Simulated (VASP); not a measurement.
# BaTe: from the relaxed cell to its vibrations, part 2 of 2

What lattice, stiffness and vibrations does BaTe have at one level of theory? The starting structure is a measured crystal structure from the Crystallography Open Database. All runs use LDA.

VASP 6.6.1.

So far. Step 3 (Elastic constants): The elastic tensor has C11 = 87.7, C12 = 8.9, C44 = 11.4 GPa; its Hill averages are a bulk modulus of 35.2 and a shear modulus of 19.3 GPa. Step 4 (Modes of the relaxed cell): The zone-centre modes at 40.987 Å³ an atom are T1u 100.0 cm⁻¹.

The database entry behind the starting cell differs from later determinations by our own check (about 0.2 % short), so it need not match the best structure at ambient conditions.

### 5. Modes at 0.97 of that volume

Level of this step: LDA; plane waves and PAW (Ba_sv, Te) (VASP).

Shape and positions were first relaxed at this volume, in a run that isn't shown.

INCAR

```
SYSTEM = BaTe
PREC = Accurate
ENCUT = 500
EDIFF = 1E-08
NELM = 100
ISMEAR = 0
SIGMA = 0.03
LREAL = .FALSE.
ALGO = Normal
GGA = CA
NBANDS = 14
LORBIT = 11
LWAVE = .FALSE.
LCHARG = .FALSE.
KPAR = 4
IBRION = 8
LEPSILON = .TRUE.
LPEAD = .TRUE.
ISIF = 2
```

POSCAR

```
BaTe
1.0
    0.0000000000      3.4130103676      3.4130103676
    3.4130103676      0.0000000000      3.4130103676
    3.4130103676      3.4130103676      0.0000000000
Ba Te
1 1
Direct
    0.0000000000      0.0000000000      0.0000000000
    0.5000000000      0.5000000000      0.5000000000
```

KPOINTS

```
Automatic mesh
0
Gamma
10 10 10
0 0 0
```

The projector-augmented-wave data sets are Ba_sv and Te (LDA family, release 64).

Run with:

```console
mpirun -np 4 vasp_std
```

The program printed:

```text
[... set-up lines as in an earlier step ...]
 entering main loop
       N       E                     dE             d eps       ncg     rms          rms(c)
DAV:   1     0.839949118187E+02    0.83995E+02   -0.62473E+03  1316   0.934E+02
DAV:   2    -0.451065254355E+01   -0.88506E+02   -0.81938E+02  1790   0.164E+02
DAV:   3    -0.961873057027E+01   -0.51081E+01   -0.50756E+01  1774   0.424E+01
DAV:   4    -0.975394204735E+01   -0.13521E+00   -0.13515E+00  1754   0.706E+00
[...]
DAV:  13    -0.960366671158E+01    0.35520E-06   -0.76171E-07  1556   0.434E-03    0.202E-03
DAV:  14    -0.960366668352E+01    0.28066E-07   -0.30168E-07  1562   0.258E-03    0.179E-03
DAV:  15    -0.960366668255E+01    0.97134E-09   -0.17825E-08  1262   0.842E-04
   1 F= -.96036667E+01 E0= -.96036667E+01  d E =-.128180E-19
 Linear response reoptimize wavefunctions to high precision
DAV:   1    -0.960366667928E+01    0.32676E-08   -0.64754E-09  1544   0.429E-04
DAV:   2    -0.960366667931E+01   -0.32060E-10   -0.32943E-10   706   0.114E-04
 Linear response to external field (no local field effect), progress :
[...]
RMM:  13    -0.202834119786E+00   -0.74254E-10   -0.41160E-09  6371   0.120E-05    0.947E-07
 first order change of Fermi-energy   0.82211E-04
 force on displaced ion       1 direction 1 :  -2.746   0.000   0.000
 Born effective charge ion    1 direction 1 :   2.611   0.000   0.000
 Linear response progress:
  Degree of freedom:   2/  2
       N       E                     dE             d eps       ncg     rms          rms(c)
RMM:   1    -0.532450501458E-01   -0.53245E-01    0.43629E-02  6592   0.853E-01
RMM:   2    -0.526734316844E-01    0.57162E-03   -0.21233E-03  5120   0.212E-01    0.475E-02
RMM:   3    -0.529383875743E-01   -0.26496E-03   -0.25237E-04  5139   0.630E-02    0.355E-02
RMM:   4    -0.532806317365E-01   -0.34224E-03   -0.82497E-05  5082   0.350E-02    0.792E-03
[...]
RMM:  11    -0.533610500977E-01    0.20074E-07   -0.13779E-07  6145   0.173E-05    0.336E-06
RMM:  12    -0.533610492203E-01    0.87742E-09    0.12478E-07  6261   0.594E-06    0.415E-06
RMM:  13    -0.533610439606E-01    0.52596E-08   -0.24161E-09  4749   0.235E-06    0.267E-07
 first order change of Fermi-energy   0.95176E-04
 force on displaced ion       2 direction 1 :  -2.748   0.000   0.000
 Born effective charge ion    2 direction 1 :  -2.612   0.000   0.000
 Born effective charges drift removed
 Linear response finished
```

It took 8.7 min on 4 MPI ranks of AMD EPYC 7R43, shared host; peak memory 2.2 GiB; 35 min of CPU time.

From OUTCAR (step 5):

```text
  Total        0.5613220      0.5613220      0.5613220      0.0000000      0.0000000      0.0000000
  in kB       11.3104493     11.3104493     11.3104493      0.0000000      0.0000000      0.0000000
  external PRESSURE =      11.3104493 kB  Pullay stress =       0.0000000 kB

 POSITION                                       TOTAL-FORCE (eV/Angst)
 -----------------------------------------------------------------------------------
      0.00000      0.00000      0.00000         0.000000      0.000000      0.000000
      3.41301      3.41301      3.41301        -0.000000     -0.000000     -0.000000
 -----------------------------------------------------------------------------------
    total drift:                                0.000000      0.000000      0.000000

 MACROSCOPIC STATIC DIELECTRIC TENSOR (including local field effects in DFT)
 ------------------------------------------------------
           6.740554     0.000000     0.000000
           0.000000     6.740554     0.000000
          -0.000000     0.000000     6.740554
 ------------------------------------------------------

 MACROSCOPIC STATIC DIELECTRIC TENSOR IONIC CONTRIBUTION
 ------------------------------------------------------
           5.644014     0.000000    -0.000000
          -0.000000     5.644014     0.000000
          -0.000000     0.000000     5.644014
 ------------------------------------------------------

[... 1 part as in an earlier step ...]

[... 1 further part left out ...]
```

The zone-centre modes at 39.757 Å³ an atom are T1u 106.3 cm⁻¹.

### 6. Modes at 1.03 of that volume

Shape and positions were first relaxed at this volume, in a run that isn't shown.

INCAR is that of step 5.

POSCAR

```
BaTe
1.0
    0.0000000000      3.4819786537      3.4819786537
    3.4819786537      0.0000000000      3.4819786537
    3.4819786537      3.4819786537      0.0000000000
Ba Te
1 1
Direct
    0.0000000000      0.0000000000      0.0000000000
    0.5000000000      0.5000000000      0.5000000000
```

KPOINTS is that of step 5.

Run with:

```console
mpirun -np 4 vasp_std
```

The program printed:

```text
[... set-up lines as in an earlier step ...]
 entering main loop
       N       E                     dE             d eps       ncg     rms          rms(c)
DAV:   1     0.843523152608E+02    0.84352E+02   -0.61841E+03  1316   0.928E+02
DAV:   2    -0.430350915989E+01   -0.88656E+02   -0.82129E+02  1786   0.160E+02
DAV:   3    -0.962360339947E+01   -0.53201E+01   -0.52813E+01  1742   0.431E+01
DAV:   4    -0.976396640257E+01   -0.14036E+00   -0.14030E+00  1736   0.706E+00
[...]
DAV:  13    -0.960444741231E+01    0.38453E-06   -0.75782E-07  1562   0.422E-03    0.259E-03
DAV:  14    -0.960444735391E+01    0.58401E-07   -0.30595E-07  1586   0.255E-03    0.678E-04
DAV:  15    -0.960444735675E+01   -0.28408E-08   -0.18560E-08  1272   0.785E-04
   1 F= -.96044474E+01 E0= -.96044474E+01  d E =-.968294E-18
 Linear response reoptimize wavefunctions to high precision
DAV:   1    -0.960444735601E+01    0.73669E-09   -0.11216E-09  1056   0.218E-04
DAV:   2    -0.960444735604E+01   -0.24784E-10   -0.13380E-10   706   0.739E-05
 Linear response to external field (no local field effect), progress :
[...]
RMM:  11    -0.203813193496E+00   -0.68595E-08    0.18683E-08  6678   0.645E-05    0.706E-06
 first order change of Fermi-energy   0.73444E-04
 force on displaced ion       1 direction 1 :  -2.145   0.000   0.000
 Born effective charge ion    1 direction 1 :   2.599   0.000   0.000
 Linear response progress:
  Degree of freedom:   2/  2
       N       E                     dE             d eps       ncg     rms          rms(c)
RMM:   1    -0.533112885248E-01   -0.53311E-01    0.48467E-02  6571   0.831E-01
RMM:   2    -0.528546529702E-01    0.45664E-03   -0.21344E-03  5103   0.209E-01    0.459E-02
RMM:   3    -0.531062423196E-01   -0.25159E-03   -0.25083E-04  5109   0.618E-02    0.344E-02
RMM:   4    -0.534318373336E-01   -0.32560E-03   -0.82680E-05  5109   0.343E-02    0.776E-03
[...]
RMM:  11    -0.535116056866E-01    0.10626E-07   -0.16178E-07  6146   0.242E-05    0.282E-06
RMM:  12    -0.535116050613E-01    0.62538E-09    0.16549E-07  6192   0.107E-05    0.444E-06
RMM:  13    -0.535116004836E-01    0.45777E-08    0.91566E-09  4894   0.659E-06    0.315E-07
 first order change of Fermi-energy   0.12270E-03
 force on displaced ion       2 direction 1 :  -2.140   0.000   0.000
 Born effective charge ion    2 direction 1 :  -2.599   0.000   0.000
 Born effective charges drift removed
 Linear response finished
```

Run time: 8.7 min. Hardware: 4 MPI ranks; peak memory 2.3 GiB.

From OUTCAR (step 6):

```text
  Total       -0.5119910     -0.5119910     -0.5119910      0.0000000      0.0000000      0.0000000
  in kB       -9.7154881     -9.7154881     -9.7154881      0.0000000      0.0000000      0.0000000
  external PRESSURE =      -9.7154881 kB  Pullay stress =       0.0000000 kB

 POSITION                                       TOTAL-FORCE (eV/Angst)
 -----------------------------------------------------------------------------------
      0.00000      0.00000      0.00000        -0.000000      0.000000      0.000000
      3.48198      3.48198      3.48198         0.000000     -0.000000     -0.000000
 -----------------------------------------------------------------------------------
    total drift:                                0.000000      0.000000      0.000000

 MACROSCOPIC STATIC DIELECTRIC TENSOR (including local field effects in DFT)
 ------------------------------------------------------
           6.388288     0.000000    -0.000000
           0.000000     6.388288     0.000000
          -0.000000    -0.000000     6.388288
 ------------------------------------------------------

 MACROSCOPIC STATIC DIELECTRIC TENSOR IONIC CONTRIBUTION
 ------------------------------------------------------
           6.753905     0.000000     0.000000
           0.000000     6.753905     0.000000
           0.000000     0.000000     6.753905
 ------------------------------------------------------

[... 1 part as in an earlier step ...]

[... 1 further part left out ...]
```

The zone-centre modes at 42.216 Å³ an atom are T1u 93.8 cm⁻¹.

### 7. All runs side by side

| run | volume (Å³/atom) | T1u | core minutes |
| --- | --- | --- | --- |
| relaxation | 40.987 | - | 0.693 |
| elastic constants | 40.987 | - | 26.8 |
| modes of the relaxed cell | 40.987 | 100.0 | 32.0 |
| modes at 0.97 of that volume | 39.757 | 106.3 | 34.9 |
| modes at 1.03 of that volume | 42.216 | 93.8 | 34.8 |

Modes are in cm⁻¹, degenerate ones as one, matched by symmetry and order. A number in brackets counts the listed modes of one symmetry from the lowest. The symmetry labels come from an automatic analysis and can be wrong where levels nearly coincide. Core minutes are wall time times ranks of the run shown, on a shared host.

### 8. Summary of results

```yaml
relaxed_volume: 40.99 Å³/atom
bulk_modulus_from_two_volumes: 35.0 GPa
hill_shear_modulus: 19.3 GPa
mode_t1u: 100.0 cm⁻¹
grueneisen_parameter_of_t1u: 2.07
```

**Reading.** At the LDA level BaTe relaxes to 40.99 Å³ an atom. The bulk modulus is 35.0 GPa from the pressures at two volumes and 35.2 GPa as the Hill average of the elastic tensor, so the two routes agree. The mode Grüneisen parameters, from the cells at 0.97 and 1.03 of the volume, come to 2.07 (T1u). The dielectric constants and Born charges in the logs aren't compared here; at a small gap they can be far off, and in a run without a gap they mean nothing. The frequencies are harmonic, and the splitting of polar modes by their long-range field is left out. All values are for a static lattice. Further runs on this material are not shown.

[Lines on the potential files, build, host, timing and source positions are cut from VASP's logs without a mark.]

[Logs are printed without paths, hosts, clocks, repeated set-up lines and the standing remarks that a program may print on its own settings, such as how far it seeks lower states.]

[Hosts, paths, dates, database ids (printed as entryN), source tags and the programs' standing remarks are cut or masked in the printed files.]
